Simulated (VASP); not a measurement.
Here is a VASP 6.6.1 calculation.

File INCAR:

```
SYSTEM = AlOs
PREC = Accurate
ENCUT = 520
EDIFF = 1E-6
ISMEAR = 1
SIGMA = 0.1
LREAL = .False.
LASPH = .True.
NELM = 100
ALGO = Fast
ISIF = 2
LWAVE = .False.
LCHARG = .True.
GGA = PS
LELF = .True.
LVHAR = .True.
NBANDS = 12
```

KPOINTS

```
regular mesh
0
Gamma
  7 7 7
  0 0 0
```

File POSCAR:

```
AlOs
1.0
    2.9979119800      0.0000000000      0.0000000000
    0.0000000000      2.9979119800      0.0000000000
    0.0000000000      0.0000000000      2.9979119800
Al Os
1 1
Direct
    0.0000000000      0.0000000000      0.0000000000
    0.5000000000      0.5000000000      0.5000000000
```

Potentials or basis: VASP PAW PBE potentials, release 64 (Al, Os).

Run with:

```console
$ cat potpaw_PBE.64/Al/POTCAR potpaw_PBE.64/Os/POTCAR > POTCAR
$ mpirun -np 1 vasp_std > vasp.out
```

What does it give for the pressure?

-0.9 GPa.

What does it give for the band gap on the k mesh?

None (metal or under the smearing width).

Caveat: the PAW data sets were made with another functional, which shifts forces and pressure a little. Spin-orbit coupling is left out, which matters for the levels of Os.

Timing: the PBEsol single point behind this (2 atoms in its input) took 4.8 s on one MPI rank of Intel Xeon 6975P-C (Granite Rapids). The host was shared, so the time is rough.
